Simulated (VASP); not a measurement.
# NaAg3 (P1) in VASP: further runs, part 2 of 2

VASP 6.6.1. Earlier steps stand in the parts before.

## Step 4: Single point, r2SCAN

This run uses another cell than the first one, of 18.76 Å³/atom.

The input, POSCAR:

```
NaAg3
1.0
    4.2150500000     -0.0654800000      0.0077300000
   -0.0654800000      4.1744000000      0.0423600000
    0.0077300000      0.0423600000      4.2657000000
Na Ag
1 3
Direct
    0.0149900000      0.9694200000      0.9758600000
    0.9386186355      0.4989181903      0.4671380678
    0.4743600000      0.9787900000      0.4598900000
    0.4679500000      0.4967100000      0.9483700000
```

The input, INCAR.step1:

```
SYSTEM = NaAg3
ALGO = Normal ; EDIFF = 1E-4
ENCUT = 520 ; GGA = PE
ISMEAR = 0 ; LASPH = .True.
LCHARG = .False. ; LREAL = .False.
LWAVE = .True. ; NBANDS = 28
NELM = 80 ; PREC = Accurate
SIGMA = 0.1
```

The input, INCAR.step2:

```
SYSTEM = NaAg3
ALGO = Normal ; EDIFF = 1E-7
ENCUT = 520 ; ISIF = 2
ISMEAR = 0 ; ISTART = 1
LASPH = .True. ; LCHARG = .True.
LELF = .True. ; LMIXTAU = .True.
LREAL = .False. ; LVHAR = .True.
LWAVE = .False. ; METAGGA = R2SCAN
NBANDS = 28 ; NELM = 80
PREC = Accurate ; SIGMA = 0.1
```

The input, KPOINTS:

```
k-points
0
Gamma
  4 4 4
  0 0 0
```

Potentials or basis: VASP PAW PBE potentials, release 64 (Na_pv, Ag).

Launch:

```bash
cat potpaw_PBE.64/Na_pv/POTCAR potpaw_PBE.64/Ag/POTCAR > POTCAR
cp INCAR.step1 INCAR
mpirun -np 1 vasp_std > vasp.out
cp INCAR.step2 INCAR
mpirun -np 1 vasp_std > vasp.out
```

OUTCAR:

```text
SYSTEM = NaAg3
   EDIFF = 1E-7
   ENCUT = 520
   ISIF = 2
   ISMEAR = 0
   ISTART = 1
   LASPH = .True.
   LREAL = .False.
   METAGGA = R2SCAN
   NELM = 80
   PREC = Accurate

 ion  position               nearest neighbor table
   1  0.015  0.969  0.976-   4 2.79   3 2.84   2 2.85   4 2.87   3 2.93   2 2.97   4 2.99   3 3.07
                             2 3.09   2 3.10   3 3.17
   2  0.939  0.499  0.467-   3 2.84   4 2.85   1 2.85   3 2.88   1 2.97   3 2.97   4 2.98   4 3.04
                             1 3.09   1 3.10   4 3.14   3 3.18
   3  0.474  0.979  0.460-   1 2.84   2 2.84   4 2.87   2 2.88   1 2.93   2 2.97   4 3.00   4 3.03
                             4 3.04   1 3.07   1 3.17   2 3.18
   4  0.468  0.497  0.948-   1 2.79   2 2.85   3 2.87   1 2.87   2 2.98   1 2.99   3 3.00   3 3.03
                             2 3.04   3 3.04   2 3.14

  LATTYP: Found a triclinic cell.
 ALAT       =     4.1751284244
 B/A-ratio  =     1.3987401699
 C/A-ratio  =     1.7776884791
 COS(alpha) =     0.0018572763
 COS(beta)  =     0.5917662349
 COS(gamma) =     0.6924122729

  Lattice vectors:

 A1 = (   0.0654800000,  -4.1744000000,  -0.0423600000)
 A2 = (  -4.1495700000,  -4.1089200000,  -0.0500900000)
 A3 = (   4.2728000000,  -4.2822400000,  -4.3003300000)

Analysis of symmetry for initial positions (statically):
=====================================================================
 Subroutine PRICEL returns:
 Original cell was already a primitive cell.

 Routine SETGRP: Setting up the symmetry group for a
 triclinic supercell.

 Subroutine GETGRP returns: Found  1 space group operations
 (whereof  1 operations were pure point group operations)
 out of a pool of  2 trial point group operations.

The static configuration has the point symmetry C_1 .

Analysis of symmetry for dynamics (positions and initial velocities):
=====================================================================
 Subroutine PRICEL returns:
 Original cell was already a primitive cell.

 Routine SETGRP: Setting up the symmetry group for a
 triclinic supercell.

 Subroutine GETGRP returns: Found  1 space group operations
 (whereof  1 operations were pure point group operations)
 out of a pool of  2 trial point group operations.

The dynamic configuration has the point symmetry C_1 .

 Subroutine INISYM returns: Found  1 space group operations
 (whereof  1 operations are pure point group operations),
 and found     1 'primitive' translations

----------------------------------------------------------------------------------------

                                     Primitive cell

  volume of cell :      75.0301

  direct lattice vectors                    reciprocal lattice vectors
     4.215050000 -0.065480000  0.007730000     0.237303866  0.003727108 -0.000467037
    -0.065480000  4.174400000  0.042360000     0.003727108  0.239638066 -0.002386450
     0.007730000  0.042360000  4.265700000    -0.000467037 -0.002386450  0.234452657

  length of vectors
     4.215565666  4.175128424  4.265917324     0.237333593  0.239678929  0.234465268

  position of ions in fractional coordinates (direct lattice)
     0.014990000  0.969420000  0.975860000
     0.938618635  0.498918190  0.467138068
     0.474360000  0.978790000  0.459890000
     0.467950000  0.496710000  0.948370000

  ion indices of the primitive-cell ions
   primitive index   ion index
                 1           1
[... 32 lines left out ...]
  0.000000  0.000000  0.000000      1.000000
  0.250000  0.000000  0.000000      2.000000
  0.500000  0.000000  0.000000      1.000000
  0.000000  0.250000  0.000000      2.000000
  0.250000  0.250000  0.000000      2.000000
  0.500000  0.250000  0.000000      2.000000
[... 16 lines left out ...]
 -0.000000 -0.250000  0.250000      2.000000
  0.250000 -0.250000  0.250000      2.000000
 [... further k-points ...]
   k-points           NKPTS =     36   k-points in BZ     NKDIM =     36   number of bands    NBANDS=     28
   number of dos      NEDOS =    301   number of ions     NIONS =      4
   total plane-waves  NPLWV =  32768
   dimension x,y,z NGX =    32 NGY =   32 NGZ =   32
   dimension x,y,z NGXF=    64 NGYF=   64 NGZF=   64
   ions per type =               1   3
   NGX,Y,Z   is equivalent  to a cutoff of  12.62, 12.74, 12.47 a.u.
   NGXF,Y,Z  is equivalent  to a cutoff of  25.24, 25.48, 24.94 a.u.
 SYSTEM =  NaAg3
   PREC   = accura    normal or accurate (medium, high low for compatibility)
   ISTART =      1    job   : 0-new  1-cont  2-samecut
   ICHARG =      0    charge: 1-file 2-atom 10-const
   ISPIN  =      1    spin polarized calculation?
   LNONCOLLINEAR =      F non collinear calculations
   LSORBIT =      F    spin-orbit coupling
   LASPH  =      T    aspherical Exc in radial PAW
   ENCUT  =  520.0 eV  38.22 Ry    6.18 a.u.   7.84  7.76  7.93*2*pi/ulx,y,z
   NELM   =     80;   NELMIN=  2; NELMDL=  0     # of ELM steps
   EDIFF  = 0.1E-06   stopping-criterion for ELM
   LREAL  =      F    real-space projection
   EDIFFG = 0.1E-05   stopping-criterion for IOM
   NSW    =      0    number of steps for IOM
   IBRION =     -1    ionic relax: 0-MD 1-quasi-New 2-CG
   NFREE  =      0    steps in history (QN), initial steepest desc. (CG)
   ISIF   =      2    stress and relaxation
   ISYM   =      2    0-nonsym 1-usesym 2-fastsym
   POTIM  = 0.5000    time-step for ionic-motion
   TEBEG  =    0.0;   TEEND  =   0.0 temperature during run
   PSTRESS=    0.0 pullay stress
   NELECT =      40.0000    total number of electrons
   NUPDOWN=      -1.0000    fix difference up-down
   EMIN   =  10.00;   EMAX   =-10.00  energy-range for DOS
   EFERMI =   0.00;   METHOD = LEGACY
   ISMEAR =     0;   SIGMA  =   0.10  broadening in eV -4-tet -1-fermi 0-gaus
   EFERMI_NEDOS =   21; number of points for ismear=-14 and -15
   IALGO  =     38    algorithm
   IMIX   =      4    mixing-type and parameters
     AMIX     =   0.40;   BMIX     =  1.00
     AMIX_MAG =   1.60;   BMIX_MAG =  1.00
  volume/ion in A,a.u.               =      18.76       126.58
  Fermi-wavevector in a.u.,A,eV,Ry     =   1.327444  2.508506 23.974931  1.762108
  Thomas-Fermi vector in A             =   2.456756
   LORBIT       =      0    0 simple, 1 ext, 2 COOP (PROOUT), +10 PAW based schemes
   METAGGA = R2SCAN    functional components
   LHFCALC =     F    Hartree Fock is set to
   AEXX    =    0.0000 exact exchange contribution
   IVDW    =     0    specifies the selected vdW correction
   LEPSILON=     F    determine dielectric tensor
   LRPA    =     F    only Hartree local field effects (RPA)
 non-spin polarized calculation
 Gauss-broadening in eV      SIGMA  =   0.10
  energy-cutoff  :      520.00
  volume of cell :       75.03
 maximum number of plane-waves:      2035
   NGX = 15   NGY = 15   NGZ = 15

 number of electron      40.0000021 magnetization

 Free energy of the ion-electron system (eV)
  ---------------------------------------------------
  ext. energy  EPLUGINS =         0.00000000
  ---------------------------------------------------
  free energy    TOTEN  =       -67.26056321 eV

  energy without entropy =      -67.24708912  energy(sigma->0) =      -67.25382616

 E-fermi :   6.1459     XC(G=0): -11.5304

 val. band max:        6.1446579986   @ k =   0.0000   0.2500   0.2500
 cond. band min:       6.1944716023   @ k =  -0.2500  -0.0000   0.2500
 fundamental gap:      0.0498136037
 Fermi energy:         6.1459429995

 k-point     1 :       0.0000    0.0000    0.0000
  band No.  band energies     occupation
      1     -18.8778      2.00000
      2     -18.8730      2.00000
      3     -18.8677      2.00000
      4      -0.8587      2.00000
      5      -0.1241      2.00000
      6       0.0748      2.00000
[... 733 lines left out ...]
     27      16.1350      0.00000
     28      16.5913      0.00000

 [... further k-points ...]

------------------------ aborting loop because EDIFF is reached ----------------------------------------

  FORCE on cell =-STRESS in cart. coord.  units (eV):
  Direction    XX          YY          ZZ          XY          YZ          ZX
  --------------------------------------------------------------------------------------
  -------------------------------------------------------------------------------------
  Total       -0.3035869     -0.4910333      0.4410137      0.0376156     -0.2596361     -0.1205863
  in kB       -6.4827277    -10.4854180      9.4173101      0.8032359     -5.5442129     -2.5749727
  external PRESSURE =      -2.5169452 kB  Pullay stress =       0.0000000 kB

 VOLUME and BASIS-vectors are now :
 -----------------------------------------------------------------------------
  energy-cutoff  :      520.00
  volume of cell :       75.03
      direct lattice vectors                 reciprocal lattice vectors
     4.215050000 -0.065480000  0.007730000     0.237303866  0.003727108 -0.000467037
    -0.065480000  4.174400000  0.042360000     0.003727108  0.239638066 -0.002386450
     0.007730000  0.042360000  4.265700000    -0.000467037 -0.002386450  0.234452657

 POSITION                                       TOTAL-FORCE (eV/Angst)
 -----------------------------------------------------------------------------------
      0.00725      4.08710      4.20391        -0.532608      0.356277     -0.158747
      3.92727      2.04101      2.02106         0.286304     -0.288642     -0.044091
      1.93891      4.07428      2.00688         0.056691      0.188933      0.017311
      1.94724      2.08300      4.07012         0.189613     -0.256568      0.185527
 -----------------------------------------------------------------------------------
    total drift:                                0.023707     -0.025956      0.013963

  FREE ENERGIE OF THE ION-ELECTRON SYSTEM (eV)
  ---------------------------------------------------
  free  energy   TOTEN  =       -67.2605632102 eV

  energy  without entropy=      -67.2470891173  energy(sigma->0) =      -67.25382616
```

It took 73 s on 1 thread of Intel Xeon 6975P-C (Granite Rapids), shared host; peak memory 0.22 GiB.

Results:

```yaml
Free_energy: -67.2606 eV
Pressure: -0.3 GPa
Largest_force: 0.660 eV/Å
Band_gap_on_the_k_mesh: zero (bands 20 and 21 overlap by 2.61 eV)
```

Forces on the atoms (eV/Å):
```
Na  -0.533  0.356 -0.159
Ag   0.286 -0.289 -0.044
Ag   0.057  0.189  0.017
Ag   0.190 -0.257  0.186
```

Caveat: the k points lie up to 0.38 Å⁻¹ apart, too coarse for converged energies and pressures of a metal; the PAW data sets were made with another functional, which shifts forces and pressure a little.
